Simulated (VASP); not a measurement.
# Si (P6_3/mmc) in VASP: settings compared

Si is run at these levels: r2SCAN, PBE; tasks: single point.

Everything below comes from runs of VASP 6.6.1. Logs are shortened: lines on timing, memory, paths and dates and some standing lists are left out, and cuts for length are marked.

## 1. The cell of the first run

Symmetry: P6_3/mmc, No. 194, hexagonal system. Conventional cell: a = 3.795 Å, b = 3.795 Å, c = 12.710 Å, α = 90.00°, β = 90.00°, γ = 120.00°. Within 3.1 Å of Si (site symmetry 3m) lie 4 Si at 2.33 to 2.38 Å. Within 3.1 Å of Si (site symmetry 3m) lie 4 Si at 2.33 to 2.38 Å.

## 2. Single point, r2SCAN

Contents of POSCAR:

```
Si
1.0
    3.7948000000      0.0000000000      0.0000000000
   -1.8974000000      3.2863932023      0.0000000000
    0.0000000000      0.0000000000     12.7099000000
Si
8
Direct
    0.0000000000      0.0000000000      0.4062000000
    0.0000000000      0.0000000000      0.9062000000
    0.0000000000      0.0000000000      0.0938000000
    0.0000000000      0.0000000000      0.5938000000
    0.3333333333      0.6666666667      0.3437000000
    0.6666666667      0.3333333333      0.8437000000
    0.3333333333      0.6666666667      0.1563000000
    0.6666666667      0.3333333333      0.6563000000
```

Contents of INCAR.step1:

```
SYSTEM = Si
  ALGO = Normal
  EDIFF = 1E-4
  ENCUT = 520
  GGA = PE
  ISMEAR = 0
  LASPH = .True.
  LCHARG = .False.
  LREAL = .False.
  LWAVE = .True.
  NBANDS = 26
  NELM = 80
  PREC = Accurate
  SIGMA = 0.05
```

Contents of INCAR.step2:

```
SYSTEM = Si
  ALGO = Normal
  EDIFF = 1E-6
  ENCUT = 520
  ISIF = 2
  ISMEAR = 0
  ISTART = 1
  LASPH = .True.
  LCHARG = .False.
  LMIXTAU = .True.
  LREAL = .False.
  LWAVE = .False.
  METAGGA = R2SCAN
  NBANDS = 26
  NELM = 80
  PREC = Accurate
  SIGMA = 0.05
```

Contents of KPOINTS:

```
k-points
0
Gamma
  12 12 4
  0 0 0
```

Potentials or basis: VASP PAW PBE potentials, release 64 (Si).

On the command line:

```sh
> cat potpaw_PBE.64/Si/POTCAR > POTCAR
> cp INCAR.step1 INCAR
> mpirun -np 1 vasp_std > vasp.out
> cp INCAR.step2 INCAR
> mpirun -np 1 vasp_std > vasp.out
```

OUTCAR:

```text
SYSTEM = Si
   EDIFF = 1E-6
   ENCUT = 520
   ISIF = 2
   ISMEAR = 0
   ISTART = 1
   LASPH = .True.
   LREAL = .False.
   METAGGA = R2SCAN
   NELM = 80
   PREC = Accurate

 ion  position               nearest neighbor table
   1  0.000  0.000  0.406-   5 2.33   5 2.33   5 2.33   4 2.38
   2  0.000  0.000  0.906-   6 2.33   6 2.33   6 2.33   3 2.38
   3  0.000  0.000  0.094-   7 2.33   7 2.33   7 2.33   2 2.38
   4  0.000  0.000  0.594-   8 2.33   8 2.33   8 2.33   1 2.38
   5  0.333  0.667  0.344-   1 2.33   1 2.33   1 2.33   7 2.38
   6  0.667  0.333  0.844-   2 2.33   2 2.33   2 2.33   8 2.38
   7  0.333  0.667  0.156-   3 2.33   3 2.33   3 2.33   5 2.38
   8  0.667  0.333  0.656-   4 2.33   4 2.33   4 2.33   6 2.38

  LATTYP: Found a hexagonal cell.
 ALAT       =     3.7948000000
 C/A-ratio  =     3.3492937704

  Lattice vectors:

 A1 = (   3.7948000000,   0.0000000000,   0.0000000000)
 A2 = (  -1.8974000000,   3.2863932023,   0.0000000000)
 A3 = (   0.0000000000,   0.0000000000,  12.7099000000)

Analysis of symmetry for initial positions (statically):
=====================================================================
 Subroutine PRICEL returns:
 Original cell was already a primitive cell.

 Routine SETGRP: Setting up the symmetry group for a
 hexagonal supercell.

 Subroutine GETGRP returns: Found 24 space group operations
 (whereof 12 operations were pure point group operations)
 out of a pool of 24 trial point group operations.

The static configuration has the point symmetry D_3d.
 The point group associated with its full space group is D_6h.

Analysis of symmetry for dynamics (positions and initial velocities):
=====================================================================
 Subroutine PRICEL returns:
 Original cell was already a primitive cell.

 Routine SETGRP: Setting up the symmetry group for a
 hexagonal supercell.

 Subroutine GETGRP returns: Found 24 space group operations
 (whereof 12 operations were pure point group operations)
 out of a pool of 24 trial point group operations.

The dynamic configuration has the point symmetry D_3d.
 The point group associated with its full space group is D_6h.

 Subroutine INISYM returns: Found 24 space group operations
 (whereof 12 operations are pure point group operations),
 and found     1 'primitive' translations

----------------------------------------------------------------------------------------

                                     Primitive cell

  volume of cell :     158.5078

  direct lattice vectors                    reciprocal lattice vectors
     3.794800000  0.000000000  0.000000000     0.263518499  0.152142476  0.000000000
    -1.897400000  3.286393202  0.000000000     0.000000000  0.304284953  0.000000000
     0.000000000  0.000000000 12.709900000     0.000000000  0.000000000  0.078678825

  length of vectors
     3.794800000  3.794800000 12.709900000     0.304284953  0.304284953  0.078678825

  position of ions in fractional coordinates (direct lattice)
     0.000000000  0.000000000  0.406200000
     0.000000000  0.000000000  0.906200000
     0.000000000  0.000000000  0.093800000
     0.000000000  0.000000000  0.593800000
     0.333333333  0.666666667  0.343700000
     0.666666667  0.333333333  0.843700000
     0.333333333  0.666666667  0.156300000
     0.666666667  0.333333333  0.656300000

  ion indices of the primitive-cell ions
   primitive index   ion index
                 1           1
                 2           2
                 3           3
                 4           4
                 5           5
                 6           6
                 7           7
                 8           8

----------------------------------------------------------------------------------------

 KPOINTS: k-points

Automatic generation of k-mesh.
 Grid dimensions read from file:
 generate k-points for:   12   12    4

 Generating k-lattice:

  Cartesian coordinates                     Fractional coordinates (reciprocal lattice)
     0.021959875  0.012678540  0.000000000     0.083333333  0.000000000  0.000000000
     0.000000000  0.025357079  0.000000000     0.000000000  0.083333333  0.000000000
     0.000000000  0.000000000  0.019669706     0.000000000  0.000000000  0.250000000

  Length of vectors
     0.025357079  0.025357079  0.019669706

  Shift w.r.t. Gamma in fractional coordinates (k-lattice)
     0.000000000  0.000000000  0.000000000

 Subroutine IBZKPT returns following result:
 ===========================================

 Found     57 irreducible k-points:

 Following reciprocal coordinates:
            Coordinates               Weight
  0.000000  0.000000  0.000000      1.000000
  0.083333 -0.000000  0.000000      6.000000
  0.166667 -0.000000  0.000000      6.000000
  0.250000 -0.000000  0.000000      6.000000
  0.333333 -0.000000  0.000000      6.000000
  0.416667  0.000000  0.000000      6.000000
[... 16 lines left out ...]
  0.250000 -0.000000  0.250000     12.000000
  0.333333 -0.000000  0.250000     12.000000
 [... further k-points ...]
   k-points           NKPTS =     57   k-points in BZ     NKDIM =     57   number of bands    NBANDS=     26
   number of dos      NEDOS =    301   number of ions     NIONS =      8
   total plane-waves  NPLWV =  75264
   dimension x,y,z NGX =    28 NGY =   28 NGZ =   96
   dimension x,y,z NGXF=    56 NGYF=   56 NGZF=  192
   ions per type =               8
   NGX,Y,Z   is equivalent  to a cutoff of  12.27, 12.27, 12.56 a.u.
   NGXF,Y,Z  is equivalent  to a cutoff of  24.53, 24.53, 25.11 a.u.
 SYSTEM =  Si
   PREC   = accura    normal or accurate (medium, high low for compatibility)
   ISTART =      1    job   : 0-new  1-cont  2-samecut
   ICHARG =      0    charge: 1-file 2-atom 10-const
   ISPIN  =      1    spin polarized calculation?
   LNONCOLLINEAR =      F non collinear calculations
   LSORBIT =      F    spin-orbit coupling
   LASPH  =      T    aspherical Exc in radial PAW
   ENCUT  =  520.0 eV  38.22 Ry    6.18 a.u.   7.06  7.06 23.63*2*pi/ulx,y,z
   NELM   =     80;   NELMIN=  2; NELMDL=  0     # of ELM steps
   EDIFF  = 0.1E-05   stopping-criterion for ELM
   LREAL  =      F    real-space projection
   EDIFFG = 0.1E-04   stopping-criterion for IOM
   NSW    =      0    number of steps for IOM
   IBRION =     -1    ionic relax: 0-MD 1-quasi-New 2-CG
   NFREE  =      0    steps in history (QN), initial steepest desc. (CG)
   ISIF   =      2    stress and relaxation
   ISYM   =      2    0-nonsym 1-usesym 2-fastsym
   POTIM  = 0.5000    time-step for ionic-motion
   TEBEG  =    0.0;   TEEND  =   0.0 temperature during run
   PSTRESS=    0.0 pullay stress
   NELECT =      32.0000    total number of electrons
   NUPDOWN=      -1.0000    fix difference up-down
   EMIN   =  10.00;   EMAX   =-10.00  energy-range for DOS
   EFERMI =   0.00;   METHOD = LEGACY
   ISMEAR =     0;   SIGMA  =   0.05  broadening in eV -4-tet -1-fermi 0-gaus
   EFERMI_NEDOS =   21; number of points for ismear=-14 and -15
   IALGO  =     38    algorithm
   IMIX   =      4    mixing-type and parameters
     AMIX     =   0.40;   BMIX     =  1.00
     AMIX_MAG =   1.60;   BMIX_MAG =  1.00
  volume/ion in A,a.u.               =      19.81       133.71
  Fermi-wavevector in a.u.,A,eV,Ry     =   0.960376  1.814848 12.548954  0.922322
  Thomas-Fermi vector in A             =   2.089655
   LORBIT       =      0    0 simple, 1 ext, 2 COOP (PROOUT), +10 PAW based schemes
   METAGGA = R2SCAN    functional components
   LHFCALC =     F    Hartree Fock is set to
   AEXX    =    0.0000 exact exchange contribution
   IVDW    =     0    specifies the selected vdW correction
   LEPSILON=     F    determine dielectric tensor
   LRPA    =     F    only Hartree local field effects (RPA)
 non-spin polarized calculation
 Gauss-broadening in eV      SIGMA  =   0.05
  energy-cutoff  :      520.00
  volume of cell :      158.51
 maximum number of plane-waves:      4292
   NGX = 15   NGY = 15   NGZ = 47

 number of electron      32.0000001 magnetization

 Free energy of the ion-electron system (eV)
  ---------------------------------------------------
  ext. energy  EPLUGINS =         0.00000000
  ---------------------------------------------------
  free energy    TOTEN  =       -70.12397535 eV

  energy without entropy =      -70.12397535  energy(sigma->0) =      -70.12397535

 E-fermi :   6.2316     XC(G=0):  -9.8962

 val. band max:        5.9743210468   @ k =   0.0000   0.0000   0.0000
 cond. band min:       6.7780505323   @ k =   0.4167   0.0000   0.0000
 fundamental gap:      0.8037294855
 Fermi energy:         6.2315714273

 k-point     1 :       0.0000    0.0000    0.0000
  band No.  band energies     occupation
      1      -6.7675      2.00000
      2      -5.9700      2.00000
      3      -5.9401      2.00000
      4      -4.4458      2.00000
      5      -1.4413      2.00000
      6       1.6260      2.00000
[... 18 lines left out ...]
     25       9.8836      0.00000
     26       9.9982      0.00000

 k-point     2 :       0.0833   -0.0000    0.0000
  band No.  band energies     occupation
      1      -6.6799      2.00000
      2      -5.8835      2.00000
      3      -5.8529      2.00000
      4      -4.3571      2.00000
      5      -1.3911      2.00000
      6       1.6445      2.00000
[... 18 lines left out ...]
     25       9.6963      0.00000
     26      10.0672      0.00000

 k-point     3 :       0.1667   -0.0000    0.0000
  band No.  band energies     occupation
      1      -6.4190      2.00000
      2      -5.6265      2.00000
      3      -5.5938      2.00000
      4      -4.0933      2.00000
      5      -1.2675      2.00000
      6       1.5842      2.00000
[... 572 lines left out ...]
 k-point    23 :       0.2500   -0.0000    0.2500
  band No.  band energies     occupation
      1      -5.9409      2.00000
      2      -5.5352      2.00000
      3      -4.7671      2.00000
      4      -3.8638      2.00000
      5      -0.9313      2.00000
      6       0.3779      2.00000
[... 18 lines left out ...]
     25      10.8671      0.00000
     26      11.5315      0.00000

 k-point    24 :       0.3333   -0.0000    0.2500
  band No.  band energies     occupation
      1      -5.3686      2.00000
      2      -4.9723      2.00000
      3      -4.2191      2.00000
      4      -3.3094      2.00000
      5      -1.2798      2.00000
      6      -0.4512      2.00000
[... 18 lines left out ...]
     25      11.1556      0.00000
     26      11.3245      0.00000

 [... further k-points ...]
[... 5 lines left out ...]
  --------------------------------------------------------------------------------------
  -------------------------------------------------------------------------------------
  Total        2.9771358      2.9771358     -1.4609850      0.0000000      0.0000000      0.0000000
  in kB       30.0925288     30.0925288    -14.7674594      0.0000000      0.0000000      0.0000000
  external PRESSURE =      15.1391994 kB  Pullay stress =       0.0000000 kB

 VOLUME and BASIS-vectors are now :
 -----------------------------------------------------------------------------
  energy-cutoff  :      520.00
  volume of cell :      158.51
      direct lattice vectors                 reciprocal lattice vectors
     3.794800000  0.000000000  0.000000000     0.263518499  0.152142476  0.000000000
    -1.897400000  3.286393202  0.000000000     0.000000000  0.304284953  0.000000000
     0.000000000  0.000000000 12.709900000     0.000000000  0.000000000  0.078678825

 POSITION                                       TOTAL-FORCE (eV/Angst)
 -----------------------------------------------------------------------------------
      0.00000      0.00000      5.16276        -0.000000     -0.000000      0.343141
      0.00000      0.00000     11.51771         0.000000     -0.000000      0.343141
      0.00000      0.00000      1.19219        -0.000000      0.000000     -0.343141
      0.00000      0.00000      7.54714         0.000000     -0.000000     -0.343141
     -0.00000      2.19093      4.36839        -0.000000      0.000000     -0.147306
      1.89740      1.09546     10.72334         0.000000     -0.000000     -0.147306
     -0.00000      2.19093      1.98656         0.000000      0.000000      0.147306
      1.89740      1.09546      8.34151         0.000000     -0.000000      0.147306
 -----------------------------------------------------------------------------------
    total drift:                                0.000000     -0.000000     -0.000000

  FREE ENERGIE OF THE ION-ELECTRON SYSTEM (eV)
  ---------------------------------------------------
  free  energy   TOTEN  =       -70.1239753453 eV

  energy  without entropy=      -70.1239753453  energy(sigma->0) =      -70.12397535
```

It took 17 min on 1 thread of Intel Xeon 8259CL, shared host; peak memory 0.37 GiB.

What came out:

* Free energy: -70.1240 eV
* Pressure: 1.5 GPa
* Largest force: 0.343 eV/Å
* Band gap on the k mesh: 0.80 eV, indirect (least direct gap 1.87 eV)

Forces on the atoms (eV/Å):
```
Si   0.000  0.000  0.343
Si   0.000  0.000  0.343
Si   0.000  0.000 -0.343
Si   0.000  0.000 -0.343
Si   0.000  0.000 -0.147
Si   0.000  0.000 -0.147
Si   0.000  0.000  0.147
Si   0.000  0.000  0.147
```

Caveat: the PAW data sets were made with another functional, which shifts forces and pressure a little. A k mesh can miss the band edges.

[end of part 1 of 2]
